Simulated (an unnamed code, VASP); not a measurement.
## SiC (Moissanite 3C) in two plane-wave programs

One calculation is typed for both programs; each brings its own data sets. How far apart do they land? The cell is taken from a series of runs on this material, whose earlier steps may have relaxed, scaled, displaced or heated it; both programs get it as it stands.

Calculated with the unnamed code; plane waves, with VASP 6.6.1 beside it; PBE0 form with 75 % exact exchange.

## (1) Starting point

Symmetry: F-43m, No. 216, cubic system. Conventional cell: a = 4.358 Å, b = 4.358 Å, c = 4.358 Å, α = 90.00°, β = 90.00°, γ = 90.00°. Nearest to Si lie 4 C at 1.89 Å. C has 4 Si at 1.89 Å nearest. Farther neighbours are not listed.

## (2) VASP: G0W0 gap, PBE0 form with 75 % exact exchange

Quasiparticle shifts depend on high empty states and on the cores, so they are the hardest test of two PAW sets.

Lines of VASP's logs that name or quote its potential files are left out.

The run reads the wave functions of an earlier VASP run, which isn't shown here.

The input, INCAR:

```
SYSTEM = SiC
PREC = Accurate
ENCUT = 440
ISMEAR = 0
SIGMA = 0.01
LREAL = .FALSE.
LHFCALC = .TRUE.
AEXX = 0.75
GGA = PE
LASPH = .TRUE.
NBANDS = 96
PRECFOCK = Fast
ALGO = EVGW0
NELMGW = 1
ENCUTGW = 150
NOMEGA = 64
NBANDSGW = 16
LWAVE = .FALSE.
LCHARG = .FALSE.
```

The input, POSCAR:

```
SiC
1.0
    0.0000000000      2.1790000000      2.1790000000
    2.1790000000      0.0000000000      2.1790000000
    2.1790000000      2.1790000000      0.0000000000
Si C
1 1
Direct
    0.0000000000      0.0000000000      0.0000000000
    0.2500000000      0.2500000000      0.2500000000
```

The input, KPOINTS:

```
Automatic mesh
0
Gamma
8 8 8
0 0 0
```

PAW data sets: Si_GW and C_GW (PBE family, release 64).

The run is started by

```
> mpirun -np 8 vasp_std
```

Numbers of over 12 decimals in the logs are rounded to 6 here.

Log:

```text
[banner, memory and clock lines left out]
running    8 mpi-ranks, on    1 nodes
 distrk:  each k-point on    8 cores,    1 groups
 distr:  one band on    1 cores,    8 groups

 POSCAR found type information on POSCAR SiC
 POSCAR found :  2 types and       2 ions
|                                                                             |
|           W    W    AA    RRRRR   N    N  II  N    N   GGGG   !!!           |
|           W    W   A  A   R    R  NN   N  II  NN   N  G    G  !!!           |
|           W    W  A    A  R    R  N N  N  II  N N  N  G       !!!           |
|           W WW W  AAAAAA  RRRRR   N  N N  II  N  N N  G  GGG   !            |
|           WW  WW  A    A  R   R   N   NN  II  N   NN  G    G                |
|           W    W  A    A  R    R  N    N  II  N    N   GGGG   !!!           |
|                                                                             |
|     For optimal performance we recommend to set                             |
|       NCORE = 2 up to number-of-cores-per-socket                            |
|     NCORE specifies how many cores store one orbital (NPAR=cpu/NCORE).      |
|     This setting can greatly improve the performance of VASP for DFT.       |
|     The default, NCORE=1 might be grossly inefficient on modern             |
|     multi-core architectures or massively parallel machines. Do your        |
|     Unfortunately you need to use the default for GW and RPA                |
|     calculations (for HF NCORE is supported but not extensively tested      |
|     yet).                                                                   |
|                                                                             |

|                                                                             |
|           W    W    AA    RRRRR   N    N  II  N    N   GGGG   !!!           |
|           W    W   A  A   R    R  NN   N  II  NN   N  G    G  !!!           |
|           W    W  A    A  R    R  N N  N  II  N N  N  G       !!!           |
|           W WW W  AAAAAA  RRRRR   N  N N  II  N  N N  G  GGG   !            |
|           WW  WW  A    A  R   R   N   NN  II  N   NN  G    G                |
|           W    W  A    A  R    R  N    N  II  N    N   GGGG   !!!           |
|                                                                             |
|     The default for ENCUTGWSOFT is different in this version of VASP.       |
|     please manually set ENCUTGWSOFT =150 in the INCAR file.                 |
|                                                                             |

 LDA part: xc-table for (Slater+PW92), standard interpolation
 found WAVECAR, reading the header
 POSCAR, INCAR and KPOINTS ok, starting setup
 FFT: planning ... GRIDC
 FFT: planning ... GRID_SOFT
 FFT: planning ... GRID
 reading WAVECAR
 the WAVECAR file was read successfully
 initial charge from wavefunction

 The Fermi energy was updated, please check that it is located mid-gap
 values below the HOMO (VB) or above the LUMO (CB) will cause erroneous energies
 E-fermi :   7.8401

 calculate exact exchange contribution
 the WAVEDER file was read successfully
energies w=
    0.000    0.000    0.760    0.000    1.519    0.000    2.275    0.000
    3.025    0.000    3.769    0.000    4.505    0.000    5.233    0.000
    5.952    0.000    6.661    0.000    7.360    0.000    8.050    0.000
    8.730    0.000    9.401    0.000   10.064    0.000   10.719    0.000
   11.367    0.000   12.009    0.000   12.646    0.000   13.280    0.000
   13.912    0.000   14.542    0.000   15.173    0.000   15.806    0.000
   16.442    0.000   17.083    0.000   17.730    0.000   18.387    0.000
   19.055    0.000   19.735    0.000   20.430    0.000   21.143    0.000
   21.877    0.000   22.635    0.000   23.420    0.000   24.236    0.000
   25.087    0.000   25.979    0.000   26.918    0.000   27.908    0.000
   28.960    0.000   30.081    0.000   31.280    0.000   32.571    0.000
   33.969    0.000   35.490    0.000   37.155    0.000   38.990    0.000
   41.028    0.000   43.307    0.000   45.877    0.000   48.803    0.000
   52.168    0.000   56.084    0.000   60.702    0.000   66.230    0.000
   72.969    0.000   81.365    0.000   92.109    0.000  106.333    0.000
  126.027    0.000  155.049    0.000  201.986    0.000  290.581    0.000
 responsefunction array rank=      96
 LDA part: xc-table for (Slater+PW92), standard interpolation

 allocating   8 responsefunctions rank=    96
 shmem allocating  64 responsefunctions rank=    96
 response function shared by NCSHMEM nodes    1
 Doing            8  frequencies on each core in blocks of           64
NQ=   1    0.0000    0.0000    0.0000,
|.........|.........|.........|.........|.........|.........|.........|.........
 performed        465000 updates of chi_q(r,r)
 total number of BLAS operations         15.75 Gflops
NQ=   2    0.1250    0.0000    0.0000,
|.........|.........|.........|.........|.........|.........|.........|.........
 performed       1357000 updates of chi_q(r,r)
 total number of BLAS operations         64.96 Gflops
NQ=   3    0.2500    0.0000    0.0000,
|.........|.........|.........|.........|.........|.........|.........|.........
 performed       2249000 updates of chi_q(r,r)
 total number of BLAS operations        114.17 Gflops
NQ=   4    0.3750    0.0000    0.0000,
|.........|.........|.........|.........|.........|.........|.........|.........
 performed       3141000 updates of chi_q(r,r)
 total number of BLAS operations        170.75 Gflops
NQ=   5    0.5000    0.0000    0.0000,
|.........|.........|.........|.........|.........|.........|.........|.........
 performed       3861000 updates of chi_q(r,r)
 total number of BLAS operations        217.47 Gflops
NQ=   6    0.1250    0.1250    0.0000,
|.........|.........|.........|.........|.........|.........|.........|.........
 performed       4729000 updates of chi_q(r,r)
 total number of BLAS operations        263.05 Gflops
NQ=   7    0.2500    0.1250    0.0000,
|.........|.........|.........|.........|.........|.........|.........|.........
 performed       6248000 updates of chi_q(r,r)
 total number of BLAS operations        348.82 Gflops
NQ=   8    0.3750    0.1250    0.0000,
|.........|.........|.........|.........|.........|.........|.........|.........
 performed       7767000 updates of chi_q(r,r)
 total number of BLAS operations        436.66 Gflops
NQ=   9    0.5000    0.1250    0.0000,
|.........|.........|.........|.........|.........|.........|.........|.........
 performed       9286000 updates of chi_q(r,r)
 total number of BLAS operations        524.49 Gflops
NQ=  10   -0.3750    0.1250    0.0000,
|.........|.........|.........|.........|.........|.........|.........|.........
 performed      10805000 updates of chi_q(r,r)
 total number of BLAS operations        610.27 Gflops
NQ=  11   -0.2500    0.1250    0.0000,
|.........|.........|.........|.........|.........|.........|.........|.........
 performed      12324000 updates of chi_q(r,r)
 total number of BLAS operations        694.02 Gflops
NQ=  12   -0.1250    0.1250    0.0000,
|.........|.........|.........|.........|.........|.........|.........|.........
 performed      13548000 updates of chi_q(r,r)
 total number of BLAS operations        758.30 Gflops
NQ=  13    0.2500    0.2500    0.0000,
|.........|.........|.........|.........|.........|.........|.........|.........
 performed      14416000 updates of chi_q(r,r)
 total number of BLAS operations        807.32 Gflops
NQ=  14    0.3750    0.2500    0.0000,
|.........|.........|.........|.........|.........|.........|.........|.........
 performed      15935000 updates of chi_q(r,r)
 total number of BLAS operations        897.23 Gflops
NQ=  15    0.5000    0.2500    0.0000,
|.........|.........|.........|.........|.........|.........|.........|.........
 performed      17454000 updates of chi_q(r,r)
 total number of BLAS operations        993.53 Gflops
NQ=  16   -0.3750    0.2500    0.0000,
|.........|.........|.........|.........|.........|.........|.........|.........
 performed      18973000 updates of chi_q(r,r)
 total number of BLAS operations       1087.67 Gflops
NQ=  17   -0.2500    0.2500    0.0000,
|.........|.........|.........|.........|.........|.........|.........|.........
 performed      20197000 updates of chi_q(r,r)
 total number of BLAS operations       1165.28 Gflops
NQ=  18    0.3750    0.3750    0.0000,
|.........|.........|.........|.........|.........|.........|.........|.........
 performed      21065000 updates of chi_q(r,r)
 total number of BLAS operations       1219.07 Gflops
NQ=  19    0.5000    0.3750    0.0000,
|.........|.........|.........|.........|.........|.........|.........|.........
 performed      22584000 updates of chi_q(r,r)
 total number of BLAS operations       1313.22 Gflops
NQ=  20   -0.3750    0.3750    0.0000,
|.........|.........|.........|.........|.........|.........|.........|.........
 performed      23808000 updates of chi_q(r,r)
 total number of BLAS operations       1387.38 Gflops
NQ=  21    0.5000    0.5000    0.0000,
|.........|.........|.........|.........|.........|.........|.........|.........
 performed      24445000 updates of chi_q(r,r)
 total number of BLAS operations       1430.57 Gflops
NQ=  22    0.3750    0.2500    0.1250,
|.........|.........|.........|.........|.........|.........|.........|.........
 performed      26136000 updates of chi_q(r,r)
 total number of BLAS operations       1528.35 Gflops
NQ=  23    0.5000    0.2500    0.1250,
|.........|.........|.........|.........|.........|.........|.........|.........
 performed      28085000 updates of chi_q(r,r)
 total number of BLAS operations       1643.71 Gflops
NQ=  24   -0.3750    0.2500    0.1250,
|.........|.........|.........|.........|.........|.........|.........|.........
 performed      29666000 updates of chi_q(r,r)
 total number of BLAS operations       1746.16 Gflops
NQ=  25    0.5000    0.3750    0.1250,
|.........|.........|.........|.........|.........|.........|.........|.........
 performed      31357000 updates of chi_q(r,r)
 total number of BLAS operations       1843.94 Gflops
NQ=  26   -0.3750    0.3750    0.1250,
|.........|.........|.........|.........|.........|.........|.........|.........
 performed      33306000 updates of chi_q(r,r)
 total number of BLAS operations       1975.96 Gflops
NQ=  27   -0.2500    0.3750    0.1250,
|.........|.........|.........|.........|.........|.........|.........|.........
 performed      34887000 updates of chi_q(r,r)
 total number of BLAS operations       2078.41 Gflops
NQ=  28   -0.3750    0.5000    0.1250,
|.........|.........|.........|.........|.........|.........|.........|.........
 performed      36114000 updates of chi_q(r,r)
 total number of BLAS operations       2154.47 Gflops
NQ=  29   -0.2500    0.5000    0.2500,
|.........|.........|.........|.........|.........|.........|.........|.........
 performed      36970000 updates of chi_q(r,r)
 total number of BLAS operations       2202.80 Gflops
 resolving degeneracies of screened two electron integrals

 calculate QP shifts <psi_nk| G(iteration)W_0 |psi_nk>: iteration 1
 entering main loop
```

From OUTCAR (step 2):

```text
ion  position               nearest neighbor table
   1  0.000  0.000  0.000-   2 1.89   2 1.89   2 1.89   2 1.89
   2  0.250  0.250  0.250-   1 1.89   1 1.89   1 1.89   1 1.89

  LATTYP: Found a face centered cubic cell.
 ALAT       =     4.3580000000

 Subroutine GETGRP returns: Found 24 space group operations
 (whereof 24 operations were pure point group operations)

The static configuration has the point symmetry T_d .

 Found     29 irreducible k-points:

   k-points           NKPTS =     29   k-points in BZ     NKDIM =    512   number of bands    NBANDS=     96

   dimension x,y,z NGX =    24 NGY =   24 NGZ =   24
   dimension x,y,z NGXF=    48 NGYF=   48 NGZF=   48

   ENCUT  =  440.0 eV  32.34 Ry    5.69 a.u.   5.27  5.27  5.27*2*pi/ulx,y,z

   NELECT =       8.0000    total number of electrons

  energy-cutoff  :      440.00
  volume of cell :       20.69
      direct lattice vectors                 reciprocal lattice vectors
     0.000000000  2.179000000  2.179000000    -0.229463056  0.229463056  0.229463056
     2.179000000  0.000000000  2.179000000     0.229463056 -0.229463056  0.229463056
     2.179000000  2.179000000  0.000000000     0.229463056  0.229463056 -0.229463056

 k-points in reciprocal lattice and weights: Automatic mesh
   0.00000000  0.00000000  0.00000000       0.002
   0.12500000  0.00000000  0.00000000       0.016
   0.25000000  0.00000000  0.00000000       0.016
   0.37500000  0.00000000  0.00000000       0.016
   0.50000000  0.00000000  0.00000000       0.008
   0.12500000  0.12500000  0.00000000       0.012
   0.25000000  0.12500000  0.00000000       0.047
   0.37500000  0.12500000  0.00000000       0.047
   0.50000000  0.12500000  0.00000000       0.047
[...]
-0.37500000  0.50000000  0.12500000       0.023
  -0.25000000  0.50000000  0.25000000       0.012

 E-fermi :   7.8401

 QP shifts <psi_nk| G(iteration)W_0 |psi_nk>: iteration 1
 for sc-GW calculations column KS-energies equals QP-energies in previous step
 and V_xc(KS)=  KS-energies - (<T + V_ion + V_H > + <T+V_H+V_ion>^1  + <V_x>^1)
 k-point   1 :       0.0000    0.0000    0.0000
  band No.  KS-energies  QP-energies   sigma(KS)   V_xc(KS)     V^pw_x(r,r')   Z            occupation Imag(sigma)
      1     -15.4976     -11.1873     -15.3909     -20.7102     -21.7985       0.8103       2.0000       0.9078
      2       4.6443       6.3407     -15.8991     -17.8607     -17.5853       0.8648       2.0000       0.0378
      3       4.6443       6.3407     -15.8991     -17.8607     -17.5853       0.8648       2.0000       0.0378
      4       4.6443       6.3407     -15.8991     -17.8607     -17.5853       0.8648       2.0000       0.0378
      5      17.1992      15.6613     -11.3455      -9.5551      -6.8230       0.8590       0.0000      -0.0673
      6      18.2003      16.7343      -9.9909      -8.3017      -5.6462       0.8679       0.0000      -0.0630
      7      18.2003      16.7343      -9.9909      -8.3017      -5.6462       0.8679       0.0000      -0.0630
      8      18.2003      16.7343      -9.9909      -8.3017      -5.6462       0.8679       0.0000      -0.0630
    ...

 k-point   2 :       0.1250    0.0000    0.0000
  band No.  KS-energies  QP-energies   sigma(KS)   V_xc(KS)     V^pw_x(r,r')   Z            occupation Imag(sigma)
      1     -15.1158     -10.8554     -15.4034     -20.6768     -21.7437       0.8079       2.0000       0.8623
      2       2.7802       4.6383     -15.5329     -17.6968     -17.4889       0.8587       2.0000       0.0418
      3       4.3913       6.1075     -15.8371     -17.8232     -17.5565       0.8641       2.0000       0.0380
      4       4.3913       6.1075     -15.8371     -17.8232     -17.5565       0.8641       2.0000       0.0380
      5      17.3234      15.8499     -10.6353      -8.9302      -6.2406       0.8642       0.0000      -0.0647
      6      18.6578      17.1395     -10.0377      -8.2840      -5.6022       0.8658       0.0000      -0.0652
      7      18.6578      17.1395     -10.0377      -8.2840      -5.6022       0.8658       0.0000      -0.0652
      8      19.0117      17.4073     -10.9689      -9.0986      -6.3710       0.8578       0.0000      -0.0692
    ...

 k-point   3 :       0.2500    0.0000    0.0000
  band No.  KS-energies  QP-energies   sigma(KS)   V_xc(KS)     V^pw_x(r,r')   Z            occupation Imag(sigma)
      1     -14.0007      -9.8961     -15.4732     -20.6036     -21.6107       0.8001       2.0000       0.7304
      2      -0.8896       1.3528     -15.1239     -17.7792     -17.7720       0.8445       2.0000       0.0618
      3       3.8698       5.6300     -15.7478     -17.7890     -17.5466       0.8624       2.0000       0.0387
      4       3.8698       5.6300     -15.7478     -17.7890     -17.5466       0.8624       2.0000       0.0387
      5      16.7076      15.2934     -10.5118      -8.8821      -6.2466       0.8678       0.0000      -0.0609
      6      18.9447      17.4029      -9.8810      -8.0985      -5.3862       0.8650       0.0000      -0.0673
      7      18.9447      17.4029      -9.8810      -8.0985      -5.3862       0.8650       0.0000      -0.0673
      8      20.9658      19.1555     -10.9433      -8.8024      -5.8999       0.8456       0.0000      -0.0872
    ...

 k-point   4 :       0.3750    0.0000    0.0000
  band No.  KS-energies  QP-energies   sigma(KS)   V_xc(KS)     V^pw_x(r,r')   Z            occupation Imag(sigma)
      1     -12.3224      -8.4400     -15.7289     -20.6249     -21.5579       0.7930       2.0000       0.5556
      2      -4.4503      -1.8301     -14.7197     -17.9024     -18.0951       0.8233       2.0000       0.0964
      3       3.4384       5.2376     -15.7070     -17.7968     -17.5794       0.8609       2.0000       0.0394
      4       3.4384       5.2376     -15.7070     -17.7968     -17.5794       0.8609       2.0000       0.0394
      5      16.2317      14.8446     -10.6183      -9.0223      -6.4216       0.8691       0.0000      -0.0589
      6      18.3497      16.8795      -9.6320      -7.9394      -5.2432       0.8686       0.0000      -0.0651
      7      18.3497      16.8795      -9.6320      -7.9394      -5.2432       0.8686       0.0000      -0.0651
      8      21.5991      19.7568      -9.8540      -7.6678      -4.6321       0.8427       0.0000      -0.0991
    ...

[... 4 further parts left out ...]
```

[end of part 1 of 2]

[Lines on the potential files, build, host, timing and source positions are cut from VASP's logs without a mark.]

[Logs are printed without paths, hosts, clocks, repeated set-up lines and the standing remarks that a program may print on its own settings, such as how far it seeks lower states.]

[Hosts, paths, dates, database ids (printed as entryN), source tags and the programs' standing remarks are cut or masked in the printed files.]

[VASP runs that did not converge can be left out without a line of their own.]
